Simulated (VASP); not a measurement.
# BaReO3 (Pm-3m) in VASP: notebook

Aim: see how the results for BaReO3 move with the level of theory and the settings. Levels: LDA, BLYP. Tasks: single point.

Program: VASP 6.6.1. These are calculated values, not measurements. Logs are shortened: lines on timing, memory, paths and dates and some standing lists are left out, and cuts for length are marked.

## (1) The cell of the first run

Symmetry: Pm-3m, No. 221, cubic system. Conventional cell: a = 4.065 Å, b = 4.065 Å, c = 4.065 Å, α = 90.00°, β = 90.00°, γ = 90.00°. Ba (site symmetry m-3m) has 12 O at 2.87 Å and 8 Re at 3.52 Å within 3.8 Å. Re (site symmetry m-3m) has 6 O at 2.03 Å within 2.7 Å. O (site symmetry 4/mmm) has 2 Re at 2.03 Å within 2.7 Å.

## (2) Single point, LDA

INCAR reads:

```
ALGO = Normal
EDIFF = 1E-6
ENCUT = 700
GGA = CA
GGA_COMPAT = F
ISIF = 2
ISMEAR = -1
LASPH = T
LCHARG = F
LREAL = F
LWAVE = F
NBANDS = 30
NELM = 120
PREC = Accurate
SIGMA = 0.1
```

KPOINTS reads:

```
k-points
0
Gamma
  6 6 6
```

POSCAR reads:

```
BaReO3
1.0
    4.0647320000      0.0000000000      0.0000000000
    0.0000000000      4.0647320000      0.0000000000
    0.0000000000      0.0000000000      4.0647320000
Ba Re O
1 1 3
Direct
    0.0000000000      0.0000000000      0.0000000000
    0.5000000000      0.5000000000      0.5000000000
    0.5000000000      0.5000000000      0.0000000000
    0.5000000000      0.0000000000      0.5000000000
    0.0000000000      0.5000000000      0.5000000000
```

Potentials or basis: VASP PAW LDA potentials, release 64 (Ba_sv, Re_sv_GW, O).

Started as:

```sh
$ cat potpaw_LDA.64/Ba_sv/POTCAR potpaw_LDA.64/Re_sv_GW/POTCAR potpaw_LDA.64/O/POTCAR > POTCAR
$ mpirun -np 1 vasp_std > vasp.out
```

OUTCAR:

```text
EDIFF = 1E-6
   ENCUT = 700
   GGA = CA
   ISIF = 2
   ISMEAR = -1
   LASPH = T
   LREAL = F
   NELM = 120
   PREC = Accurate

 ion  position               nearest neighbor table
   1  0.000  0.000  0.000-   3 2.87   4 2.87   5 2.87   4 2.87   5 2.87   3 2.87   5 2.87   5 2.87
                             3 2.87   4 2.87   4 2.87   3 2.87   2 3.52   2 3.52   2 3.52   2 3.52
   2  0.500  0.500  0.500-   3 2.03   4 2.03   5 2.03   3 2.03   4 2.03   5 2.03   1 3.52   1 3.52
                             1 3.52   1 3.52   1 3.52   1 3.52   1 3.52   1 3.52
   3  0.500  0.500  0.000-   2 2.03   2 2.03   1 2.87   1 2.87   1 2.87   1 2.87
   4  0.500  0.000  0.500-   2 2.03   2 2.03   1 2.87   1 2.87   1 2.87   1 2.87
   5  0.000  0.500  0.500-   2 2.03   2 2.03   1 2.87   1 2.87   1 2.87   1 2.87

  LATTYP: Found a simple cubic cell.
 ALAT       =     4.0647320000

  Lattice vectors:

 A1 = (   4.0647320000,   0.0000000000,   0.0000000000)
 A2 = (   0.0000000000,   4.0647320000,   0.0000000000)
 A3 = (   0.0000000000,   0.0000000000,   4.0647320000)

Analysis of symmetry for initial positions (statically):
=====================================================================
 Subroutine PRICEL returns:
 Original cell was already a primitive cell.

 Routine SETGRP: Setting up the symmetry group for a
 simple cubic supercell.

 Subroutine GETGRP returns: Found 48 space group operations
 (whereof 48 operations were pure point group operations)
 out of a pool of 48 trial point group operations.

The static configuration has the point symmetry O_h .

Analysis of symmetry for dynamics (positions and initial velocities):
=====================================================================
 Subroutine PRICEL returns:
 Original cell was already a primitive cell.

 Routine SETGRP: Setting up the symmetry group for a
 simple cubic supercell.

 Subroutine GETGRP returns: Found 48 space group operations
 (whereof 48 operations were pure point group operations)
 out of a pool of 48 trial point group operations.

The dynamic configuration has the point symmetry O_h .

 Subroutine INISYM returns: Found 48 space group operations
 (whereof 48 operations are pure point group operations),
 and found     1 'primitive' translations

----------------------------------------------------------------------------------------

                                     Primitive cell

  volume of cell :      67.1577

  direct lattice vectors                    reciprocal lattice vectors
     4.064732000  0.000000000  0.000000000     0.246018680  0.000000000  0.000000000
     0.000000000  4.064732000  0.000000000     0.000000000  0.246018680  0.000000000
     0.000000000  0.000000000  4.064732000     0.000000000  0.000000000  0.246018680

  length of vectors
     4.064732000  4.064732000  4.064732000     0.246018680  0.246018680  0.246018680

  position of ions in fractional coordinates (direct lattice)
     0.000000000  0.000000000  0.000000000
     0.500000000  0.500000000  0.500000000
     0.500000000  0.500000000  0.000000000
     0.500000000  0.000000000  0.500000000
     0.000000000  0.500000000  0.500000000

  ion indices of the primitive-cell ions
   primitive index   ion index
                 1           1
                 2           2
                 3           3
                 4           4
                 5           5

----------------------------------------------------------------------------------------

 KPOINTS: k-points

Automatic generation of k-mesh.
 Grid dimensions read from file:
 generate k-points for:    6    6    6

 Generating k-lattice:

  Cartesian coordinates                     Fractional coordinates (reciprocal lattice)
     0.041003113  0.000000000  0.000000000     0.166666667  0.000000000  0.000000000
     0.000000000  0.041003113  0.000000000     0.000000000  0.166666667  0.000000000
     0.000000000  0.000000000  0.041003113     0.000000000  0.000000000  0.166666667

  Length of vectors
     0.041003113  0.041003113  0.041003113

  Shift w.r.t. Gamma in fractional coordinates (k-lattice)
     0.000000000  0.000000000  0.000000000

 Subroutine IBZKPT returns following result:
 ===========================================

 Found     20 irreducible k-points:

 Following reciprocal coordinates:
            Coordinates               Weight
  0.000000  0.000000  0.000000      1.000000
  0.166667  0.000000  0.000000      6.000000
  0.333333  0.000000  0.000000      6.000000
  0.500000  0.000000  0.000000      3.000000
  0.166667  0.166667  0.000000     12.000000
  0.333333  0.166667  0.000000     24.000000
[... 12 lines left out ...]
  0.500000  0.500000  0.333333      6.000000
  0.500000  0.500000  0.500000      1.000000
   k-points           NKPTS =     20   k-points in BZ     NKDIM =     20   number of bands    NBANDS=     30
   number of dos      NEDOS =    301   number of ions     NIONS =      5
   total plane-waves  NPLWV =  46656
   dimension x,y,z NGX =    36 NGY =   36 NGZ =   36
   dimension x,y,z NGXF=    72 NGYF=   72 NGZF=   72
   ions per type =               1   1   3
   NGX,Y,Z   is equivalent  to a cutoff of  14.72, 14.72, 14.72 a.u.
   NGXF,Y,Z  is equivalent  to a cutoff of  29.45, 29.45, 29.45 a.u.
 SYSTEM =  unknown system
   PREC   = accura    normal or accurate (medium, high low for compatibility)
   ISTART =      0    job   : 0-new  1-cont  2-samecut
   ICHARG =      2    charge: 1-file 2-atom 10-const
   ISPIN  =      1    spin polarized calculation?
   LNONCOLLINEAR =      F non collinear calculations
   LSORBIT =      F    spin-orbit coupling
   LASPH  =      T    aspherical Exc in radial PAW
   ENCUT  =  700.0 eV  51.45 Ry    7.17 a.u.   8.77  8.77  8.77*2*pi/ulx,y,z
   NELM   =    120;   NELMIN=  2; NELMDL= -5     # of ELM steps
   EDIFF  = 0.1E-05   stopping-criterion for ELM
   LREAL  =      F    real-space projection
[... 7 lines left out ...]
   TEBEG  =    0.0;   TEEND  =   0.0 temperature during run
   PSTRESS=    0.0 pullay stress
   NELECT =      43.0000    total number of electrons
   NUPDOWN=      -1.0000    fix difference up-down
   EMIN   =  10.00;   EMAX   =-10.00  energy-range for DOS
   EFERMI =   0.00;   METHOD = LEGACY
   ISMEAR =    -1;   SIGMA  =   0.10  broadening in eV -4-tet -1-fermi 0-gaus
   EFERMI_NEDOS =   21; number of points for ismear=-14 and -15
   IALGO  =     38    algorithm
   IMIX   =      4    mixing-type and parameters
     AMIX     =   0.40;   BMIX     =  1.00
     AMIX_MAG =   1.60;   BMIX_MAG =  1.00
  volume/ion in A,a.u.               =      13.43        90.64
  Fermi-wavevector in a.u.,A,eV,Ry     =   1.411017  2.666436 27.088797  1.990970
  Thomas-Fermi vector in A             =   2.532912
   LORBIT       =      0    0 simple, 1 ext, 2 COOP (PROOUT), +10 PAW based schemes
   GGA     = CA    functional components
   LHFCALC =     F    Hartree Fock is set to
   AEXX    =    0.0000 exact exchange contribution
   IVDW    =     0    specifies the selected vdW correction
   LEPSILON=     F    determine dielectric tensor
   LRPA    =     F    only Hartree local field effects (RPA)
 non-spin polarized calculation
  energy-cutoff  :      700.00
  volume of cell :       67.16
 maximum number of plane-waves:      2872
 NGX is ok and might be reduce to    36
   NGX = 17   NGY = 17   NGZ = 17

 number of electron      42.9999988 magnetization

 Free energy of the ion-electron system (eV)
  ---------------------------------------------------
  ext. energy  EPLUGINS =         0.00000000
  ---------------------------------------------------
  free energy    TOTEN  =       -45.45411142 eV

  energy without entropy =      -45.34545194  energy(sigma->0) =      -45.39978168

 E-fermi :   6.7689     XC(G=0): -11.9060

 val. band max:        6.7110637076   @ k =   0.3333   0.3333   0.1667
 cond. band min:       6.8047427605   @ k =   0.3333   0.3333   0.1667
 fundamental gap:      0.0936790529
 Fermi energy:         6.7689480362

 k-point     1 :       0.0000    0.0000    0.0000
  band No.  band energies     occupation
      1     -74.5983      2.00000
      2     -36.6694      2.00000
      3     -36.6694      2.00000
      4     -36.6694      2.00000
      5     -20.9111      2.00000
      6     -13.3317      2.00000
[... 22 lines left out ...]
     29      12.4542      0.00000
     30      12.4542      0.00000

 k-point     2 :       0.1667    0.0000    0.0000
  band No.  band energies     occupation
      1     -74.5983      2.00000
      2     -36.6751      2.00000
      3     -36.6691      2.00000
      4     -36.6691      2.00000
      5     -20.8852      2.00000
      6     -13.3301      2.00000
[... 22 lines left out ...]
     29      12.2495      0.00000
     30      12.6460      0.00000

 k-point     3 :       0.3333    0.0000    0.0000
  band No.  band energies     occupation
      1     -74.5982      2.00000
      2     -36.6864      2.00000
      3     -36.6686      2.00000
      4     -36.6686      2.00000
      5     -20.8325      2.00000
      6     -13.4180      2.00000
[... 22 lines left out ...]
     29      12.6965      0.00000
     30      12.9132      0.00000

 k-point     4 :       0.5000    0.0000    0.0000
  band No.  band energies     occupation
      1     -74.5982      2.00000
      2     -36.6921      2.00000
      3     -36.6683      2.00000
      4     -36.6683      2.00000
      5     -20.8056      2.00000
      6     -13.4845      2.00000
[... 22 lines left out ...]
     29      12.9677      0.00000
     30      12.9677      0.00000

 k-point     5 :       0.1667    0.1667    0.0000
  band No.  band energies     occupation
      1     -74.5983      2.00000
      2     -36.6748      2.00000
      3     -36.6747      2.00000
      4     -36.6688      2.00000
      5     -20.8616      2.00000
      6     -13.2867      2.00000
[... 22 lines left out ...]
     29      12.3281      0.00000
     30      12.6969      0.00000
[... 394 lines left out ...]
     29      12.7223      0.00000
     30      12.7223      0.00000

 k-point    18 :       0.5000    0.3333    0.3333
  band No.  band energies     occupation
      1     -74.5980      2.00000
      2     -36.6902      2.00000
      3     -36.6843      2.00000
      4     -36.6843      2.00000
      5     -20.7103      2.00000
      6     -12.5388      2.00000
[... 22 lines left out ...]
     29      12.9228      0.00000
     30      13.5138      0.00000

 k-point    19 :       0.5000    0.5000    0.3333
  band No.  band energies     occupation
      1     -74.5980      2.00000
      2     -36.6899      2.00000
      3     -36.6899      2.00000
      4     -36.6840      2.00000
      5     -20.6950      2.00000
      6     -12.3730      2.00000
[... 22 lines left out ...]
     29      13.3985      0.00000
     30      13.9576      0.00000

 k-point    20 :       0.5000    0.5000    0.5000
  band No.  band energies     occupation
      1     -74.5980      2.00000
      2     -36.6896      2.00000
      3     -36.6896      2.00000
      4     -36.6896      2.00000
      5     -20.6803      2.00000
      6     -12.1501      2.00000
[... 22 lines left out ...]
     29      13.8158      0.00000
     30      13.8158      0.00000

------------------------ aborting loop because EDIFF is reached ----------------------------------------

  FORCE on cell =-STRESS in cart. coord.  units (eV):
  Direction    XX          YY          ZZ          XY          YZ          ZX
  --------------------------------------------------------------------------------------
  -------------------------------------------------------------------------------------
  Total       -5.3191583     -5.3191583     -5.3191583      0.0000000      0.0000000     -0.0000000
  in kB     -126.8988671   -126.8988671   -126.8988671      0.0000000      0.0000000     -0.0000000
  external PRESSURE =    -126.8988671 kB  Pullay stress =       0.0000000 kB

 VOLUME and BASIS-vectors are now :
 -----------------------------------------------------------------------------
  energy-cutoff  :      700.00
  volume of cell :       67.16
      direct lattice vectors                 reciprocal lattice vectors
     4.064732000  0.000000000  0.000000000     0.246018680  0.000000000  0.000000000
     0.000000000  4.064732000  0.000000000     0.000000000  0.246018680  0.000000000
     0.000000000  0.000000000  4.064732000     0.000000000  0.000000000  0.246018680

 POSITION                                       TOTAL-FORCE (eV/Angst)
 -----------------------------------------------------------------------------------
      0.00000      0.00000      0.00000         0.000000      0.000000      0.000000
      2.03237      2.03237      2.03237         0.000000      0.000000      0.000000
      2.03237      2.03237      0.00000         0.000000      0.000000      0.000000
      2.03237      0.00000      2.03237         0.000000      0.000000      0.000000
      0.00000      2.03237      2.03237         0.000000      0.000000      0.000000
 -----------------------------------------------------------------------------------
    total drift:                                0.000000      0.000000      0.000000

  FREE ENERGIE OF THE ION-ELECTRON SYSTEM (eV)
  ---------------------------------------------------
  free  energy   TOTEN  =       -45.4541114204 eV

  energy  without entropy=      -45.3454519402  energy(sigma->0) =      -45.39978168
```

It took 50 s on 1 thread of Intel Xeon Platinum 8375C at 2.90GHz (Ice Lake), shared host; peak memory 0.22 GiB.

What came out:

```
Free energy            : -45.4541 eV
Pressure               : -12.7 GPa
Band gap on the k mesh : zero (an odd number of electrons rules out a gap without spin polarisation)
```

Caveat: the cell stands under tension; spin-orbit coupling is left out, which moves the levels of the heavy elements; an odd number of electrons without spin polarisation forces a metal; a magnetic or distorted state may lie lower.

(Part 1 of 2 ends here.)

The gap in the log of VASP goes by the Fermi energy; the results here count the filled bands.